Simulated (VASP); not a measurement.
# CaZn2P2 (P-3m1) in VASP: single point with r2SCAN

Aim: the single point of CaZn2P2 with r2SCAN.

Everything below comes from runs of VASP 6.6.1. Logs are shortened: lines on timing, memory, paths and dates and some standing lists are left out, and cuts for length are marked.

### Step 1. Starting point

It takes space group P-3m1 (No. 164, trigonal). The conventional cell has a = 4.063 Å, b = 4.063 Å, c = 6.878 Å, α = 90.00°, β = 90.00°, γ = 120.00°. Zn (site symmetry 3m) is surrounded by 4 P at 2.46 to 2.55 Å. Around P (site symmetry 3m) lie 4 Zn at 2.46 to 2.55 Å. Around Ca (site symmetry -3m) lie 6 P at 2.95 Å.

### Step 2. Single point, r2SCAN

POSCAR reads:

```
CaZn2P2
1.0
    4.0629970700      0.0000000000      0.0000000000
   -2.0314985300      3.5186580900      0.0000000000
    0.0000000000      0.0000000000      6.8783179700
Zn P Ca
2 2 1
Direct
    0.3333000000      0.6667000000      0.6318000000
    0.6667000000      0.3333000000      0.3682000000
    0.3333000000      0.6667000000      0.2606000000
    0.6667000000      0.3333000000      0.7394000000
    0.0000000000      0.0000000000      0.0000000000
```

INCAR.step1 reads:

```
PREC = Accurate
ENCUT = 520
ISMEAR = -1
SIGMA = 0.0265
LREAL = F
LASPH = T
NELM = 100
NBANDS = 30
GGA = PE
ALGO = Normal
EDIFF = 1E-4
LWAVE = T
LCHARG = F
```

INCAR.step2 reads:

```
PREC = Accurate
ENCUT = 520
EDIFF = 1E-6
ISMEAR = -1
SIGMA = 0.0265
LREAL = F
LASPH = T
NELM = 100
ALGO = Normal
ISIF = 2
LWAVE = F
LCHARG = F
METAGGA = R2SCAN
LMIXTAU = T
NBANDS = 30
ISTART = 1
```

KPOINTS reads:

```
Automatic mesh
0
Gamma
  7 7 4
```

Potentials or basis: VASP PAW PBE potentials, release 64 (Zn, P, Ca_sv).

On the command line:

```
> cat potpaw_PBE.64/Zn/POTCAR potpaw_PBE.64/P/POTCAR potpaw_PBE.64/Ca_sv/POTCAR > POTCAR
> cp INCAR.step1 INCAR
> mpirun -np 1 vasp_std > vasp.out
> cp INCAR.step2 INCAR
> mpirun -np 1 vasp_std > vasp.out
```

OUTCAR:

```text
PREC = Accurate
   ENCUT = 520
   EDIFF = 1E-6
   ISMEAR = -1
   LREAL = F
   LASPH = T
   NELM = 100
   ISIF = 2
   METAGGA = R2SCAN
   ISTART = 1

 ion  position               nearest neighbor table
   1  0.333  0.667  0.632-   4 2.46   4 2.46   4 2.46   3 2.55   2 2.96   2 2.96   2 2.97
   2  0.667  0.333  0.368-   3 2.46   3 2.46   3 2.46   4 2.55   1 2.96   1 2.96   1 2.97
   3  0.333  0.667  0.261-   2 2.46   2 2.46   2 2.46   1 2.55   5 2.95   5 2.95   5 2.95
   4  0.667  0.333  0.739-   1 2.46   1 2.46   1 2.46   2 2.55   5 2.95   5 2.95   5 2.95
   5  0.000  0.000  0.000-   3 2.95   4 2.95   3 2.95   4 2.95   4 2.95   3 2.95

  LATTYP: Found a hexagonal cell.
 ALAT       =     4.0629970700
 C/A-ratio  =     1.6929172853

  Lattice vectors:

 A1 = (   4.0629970700,   0.0000000000,   0.0000000000)
 A2 = (  -2.0314985300,   3.5186580900,   0.0000000000)
 A3 = (   0.0000000000,   0.0000000000,   6.8783179700)

Analysis of symmetry for initial positions (statically):
=====================================================================
 Subroutine PRICEL returns:
 Original cell was already a primitive cell.

 Routine SETGRP: Setting up the symmetry group for a
 hexagonal supercell.

 Subroutine GETGRP returns: Found  4 space group operations
 (whereof  4 operations were pure point group operations)
 out of a pool of 24 trial point group operations.

The static configuration has the point symmetry C_2h.

Analysis of symmetry for dynamics (positions and initial velocities):
=====================================================================
 Subroutine PRICEL returns:
 Original cell was already a primitive cell.

 Routine SETGRP: Setting up the symmetry group for a
 hexagonal supercell.

 Subroutine GETGRP returns: Found  4 space group operations
 (whereof  4 operations were pure point group operations)
 out of a pool of 24 trial point group operations.

The dynamic configuration has the point symmetry C_2h.

 Subroutine INISYM returns: Found  4 space group operations
 (whereof  4 operations are pure point group operations),
 and found     1 'primitive' translations

----------------------------------------------------------------------------------------

                                     Primitive cell

  volume of cell :      98.3345

  direct lattice vectors                    reciprocal lattice vectors
     4.062997070  0.000000000  0.000000000     0.246123732  0.142099626  0.000000000
    -2.031498530  3.518658090  0.000000000     0.000000000  0.284199253  0.000000000
     0.000000000  0.000000000  6.878317970     0.000000000  0.000000000  0.145384381

  length of vectors
     4.062997070  4.062996558  6.878317970     0.284199217  0.284199253  0.145384381

  position of ions in fractional coordinates (direct lattice)
     0.333300000  0.666700000  0.631800000
     0.666700000  0.333300000  0.368200000
     0.333300000  0.666700000  0.260600000
     0.666700000  0.333300000  0.739400000
     0.000000000  0.000000000  0.000000000

  ion indices of the primitive-cell ions
   primitive index   ion index
                 1           1
                 2           2
                 3           3
                 4           4
                 5           5

----------------------------------------------------------------------------------------

 KPOINTS: Automatic mesh

Automatic generation of k-mesh.
 Grid dimensions read from file:
 generate k-points for:    7    7    4

 Generating k-lattice:

  Cartesian coordinates                     Fractional coordinates (reciprocal lattice)
     0.035160533  0.020299947  0.000000000     0.142857143  0.000000000  0.000000000
     0.000000000  0.040599893  0.000000000     0.000000000  0.142857143  0.000000000
     0.000000000  0.000000000  0.036346095     0.000000000  0.000000000  0.250000000

  Length of vectors
     0.040599888  0.040599893  0.036346095

  Shift w.r.t. Gamma in fractional coordinates (k-lattice)
     0.000000000  0.000000000  0.000000000

 Subroutine IBZKPT returns following result:
 ===========================================

 Found     60 irreducible k-points:

 Following reciprocal coordinates:
            Coordinates               Weight
  0.000000  0.000000  0.000000      1.000000
  0.142857  0.000000  0.000000      4.000000
 -0.142857  0.142857  0.000000      2.000000
  0.285714  0.000000  0.000000      4.000000
 -0.285714  0.285714  0.000000      2.000000
  0.428571  0.000000  0.000000      4.000000
[... 16 lines left out ...]
  0.000000  0.285714  0.250000      4.000000
 -0.285714  0.285714  0.250000      2.000000
 [... further k-points ...]
   k-points           NKPTS =     60   k-points in BZ     NKDIM =     60   number of bands    NBANDS=     30
   number of dos      NEDOS =    301   number of ions     NIONS =      5
   total plane-waves  NPLWV =  48600
   dimension x,y,z NGX =    30 NGY =   30 NGZ =   54
   dimension x,y,z NGXF=    60 NGYF=   60 NGZF=  108
   ions per type =               2   2   1
   NGX,Y,Z   is equivalent  to a cutoff of  12.28, 12.28, 13.05 a.u.
   NGXF,Y,Z  is equivalent  to a cutoff of  24.55, 24.55, 26.10 a.u.
 SYSTEM =  unknown system
   PREC   = accura    normal or accurate (medium, high low for compatibility)
   ISTART =      1    job   : 0-new  1-cont  2-samecut
   ICHARG =      0    charge: 1-file 2-atom 10-const
   ISPIN  =      1    spin polarized calculation?
   LNONCOLLINEAR =      F non collinear calculations
   LSORBIT =      F    spin-orbit coupling
   LASPH  =      T    aspherical Exc in radial PAW
   ENCUT  =  520.0 eV  38.22 Ry    6.18 a.u.   7.55  7.55 12.79*2*pi/ulx,y,z
   NELM   =    100;   NELMIN=  2; NELMDL=  0     # of ELM steps
   EDIFF  = 0.1E-05   stopping-criterion for ELM
   LREAL  =      F    real-space projection
   EDIFFG = 0.1E-04   stopping-criterion for IOM
   NSW    =      0    number of steps for IOM
   IBRION =     -1    ionic relax: 0-MD 1-quasi-New 2-CG
   NFREE  =      0    steps in history (QN), initial steepest desc. (CG)
   ISIF   =      2    stress and relaxation
   ISYM   =      2    0-nonsym 1-usesym 2-fastsym
   POTIM  = 0.5000    time-step for ionic-motion
   TEBEG  =    0.0;   TEEND  =   0.0 temperature during run
   PSTRESS=    0.0 pullay stress
   NELECT =      44.0000    total number of electrons
   NUPDOWN=      -1.0000    fix difference up-down
   EMIN   =  10.00;   EMAX   =-10.00  energy-range for DOS
   EFERMI =   0.00;   METHOD = LEGACY
   ISMEAR =    -1;   SIGMA  =   0.03  broadening in eV -4-tet -1-fermi 0-gaus
   EFERMI_NEDOS =   21; number of points for ismear=-14 and -15
   IALGO  =     38    algorithm
   IMIX   =      4    mixing-type and parameters
     AMIX     =   0.40;   BMIX     =  1.00
     AMIX_MAG =   1.60;   BMIX_MAG =  1.00
  volume/ion in A,a.u.               =      19.67       132.72
  Fermi-wavevector in a.u.,A,eV,Ry     =   1.252152  2.366225 21.332372  1.567885
  Thomas-Fermi vector in A             =   2.386066
   LORBIT       =      0    0 simple, 1 ext, 2 COOP (PROOUT), +10 PAW based schemes
   METAGGA = R2SCAN    functional components
   LHFCALC =     F    Hartree Fock is set to
   AEXX    =    0.0000 exact exchange contribution
   IVDW    =     0    specifies the selected vdW correction
   LEPSILON=     F    determine dielectric tensor
   LRPA    =     F    only Hartree local field effects (RPA)
 non-spin polarized calculation
  energy-cutoff  :      520.00
  volume of cell :       98.33
 maximum number of plane-waves:      2690
 NGX is ok and might be reduce to    30
   NGX = 15   NGY = 15   NGZ = 25

 number of electron      44.0000032 magnetization

 Free energy of the ion-electron system (eV)
  ---------------------------------------------------
  ext. energy  EPLUGINS =         0.00000000
  ---------------------------------------------------
  free energy    TOTEN  =       -46.95281161 eV

  energy without entropy =      -46.95281161  energy(sigma->0) =      -46.95281161

 E-fermi :   4.4190     XC(G=0): -10.5914

 val. band max:        3.8270032393   @ k =   0.0000   0.0000   0.0000
 cond. band min:       5.0776195923   @ k =  -0.4286   0.4286   0.0000
 fundamental gap:      1.2506163530
 Fermi energy:         4.4190391247

 k-point     1 :       0.0000    0.0000    0.0000
  band No.  band energies     occupation
      1     -38.6392      2.00000
      2     -18.8316      2.00000
      3     -18.7529      2.00000
      4     -18.7529      2.00000
      5      -8.2827      2.00000
      6      -7.0058      2.00000
[... 22 lines left out ...]
     29       7.7864      0.00000
     30       8.6960      0.00000

 k-point     2 :       0.1429    0.0000    0.0000
  band No.  band energies     occupation
      1     -38.6380      2.00000
      2     -18.8269      2.00000
      3     -18.7714      2.00000
      4     -18.7570      2.00000
      5      -8.1045      2.00000
      6      -6.9291      2.00000
[... 22 lines left out ...]
     29       8.0536      0.00000
     30       8.7993      0.00000

 k-point     3 :      -0.1429    0.1429    0.0000
  band No.  band energies     occupation
      1     -38.6380      2.00000
      2     -18.8269      2.00000
      3     -18.7714      2.00000
      4     -18.7570      2.00000
      5      -8.1045      2.00000
      6      -6.9291      2.00000
[... 22 lines left out ...]
     29       8.0534      0.00000
     30       8.7990      0.00000

 k-point     4 :       0.2857    0.0000    0.0000
  band No.  band energies     occupation
      1     -38.6354      2.00000
      2     -18.8174      2.00000
      3     -18.8115      2.00000
      4     -18.7660      2.00000
      5      -7.6341      2.00000
      6      -6.7637      2.00000
[... 616 lines left out ...]
     29       8.8893      0.00000
     30       9.8229      0.00000

 k-point    23 :       0.0000    0.2857    0.2500
  band No.  band energies     occupation
      1     -38.6354      2.00000
      2     -18.8175      2.00000
      3     -18.8115      2.00000
      4     -18.7660      2.00000
      5      -7.5822      2.00000
      6      -6.8199      2.00000
[... 22 lines left out ...]
     29       8.4538      0.00000
     30      10.2453      0.00000

 k-point    24 :      -0.2857    0.2857    0.2500
  band No.  band energies     occupation
      1     -38.6354      2.00000
      2     -18.8176      2.00000
      3     -18.8114      2.00000
      4     -18.7661      2.00000
      5      -7.5499      2.00000
      6      -6.8706      2.00000
[... 22 lines left out ...]
     29       8.8891      0.00000
     30       9.8222      0.00000

 [... further k-points ...]

------------------------ aborting loop because EDIFF is reached ----------------------------------------

  FORCE on cell =-STRESS in cart. coord.  units (eV):
  Direction    XX          YY          ZZ          XY          YZ          ZX
  --------------------------------------------------------------------------------------
  -------------------------------------------------------------------------------------
  Total       -1.5753030     -1.5719785     -1.4558244      0.0028786      0.0008007     -0.0013870
  in kB      -25.6666297    -25.6124631    -23.7199495      0.0469022      0.0130465     -0.0225984
  external PRESSURE =     -24.9996808 kB  Pullay stress =       0.0000000 kB

 VOLUME and BASIS-vectors are now :
 -----------------------------------------------------------------------------
  energy-cutoff  :      520.00
  volume of cell :       98.33
      direct lattice vectors                 reciprocal lattice vectors
     4.062997070  0.000000000  0.000000000     0.246123732  0.142099626  0.000000000
    -2.031498530  3.518658090  0.000000000     0.000000000  0.284199253  0.000000000
     0.000000000  0.000000000  6.878317970     0.000000000  0.000000000  0.145384381

 POSITION                                       TOTAL-FORCE (eV/Angst)
 -----------------------------------------------------------------------------------
     -0.00020      2.34589      4.34572         0.002050     -0.001184      0.023604
      2.03170      1.17277      2.53260        -0.002050      0.001184     -0.023604
     -0.00020      2.34589      1.79249         0.002123     -0.001226      0.292311
      2.03170      1.17277      5.08583        -0.002123      0.001226     -0.292311
      0.00000      0.00000      0.00000        -0.000000      0.000000      0.000000
 -----------------------------------------------------------------------------------
    total drift:                                0.000000      0.000000      0.000000

  FREE ENERGIE OF THE ION-ELECTRON SYSTEM (eV)
  ---------------------------------------------------
  free  energy   TOTEN  =       -46.9528116132 eV

  energy  without entropy=      -46.9528116132  energy(sigma->0) =      -46.95281161
```

It took 4.4 min on 1 thread of Intel Xeon 6975P-C (Granite Rapids), shared host; peak memory 0.34 GiB.

What came out:

```
Free energy            : -46.9528 eV
Pressure               : -2.5 GPa
Largest force          : 0.292 eV/Å
Band gap on the k mesh : 1.25 eV, indirect (least direct gap 1.36 eV)
```

Forces on the atoms (eV/Å):
```
Zn   0.002 -0.001  0.024
Zn  -0.002  0.001 -0.024
P    0.002 -0.001  0.292
P   -0.002  0.001 -0.292
Ca   0.000  0.000  0.000
```

Levels at points of the mesh, in eV from the valence-band top:
```csv
k point,band 19,band 20,band 21,band 22,band 23,band 24,band 25,band 26
"(0.00, 0.00, 0.00)",-1.31,-0.10,0.00,0.00,1.36,2.16,2.66,3.11
"(0.00, 0.00, 0.50)",-0.82,-0.82,-0.73,-0.73,1.42,2.60,3.16,3.16
```

Caveat: the PAW data sets were made with another functional, which shifts forces and pressure a little; an odd mesh through Γ misses points on the zone boundary, where band edges often lie. r2SCAN opens gaps a little over a GGA but as a rule still falls short of measured ones.
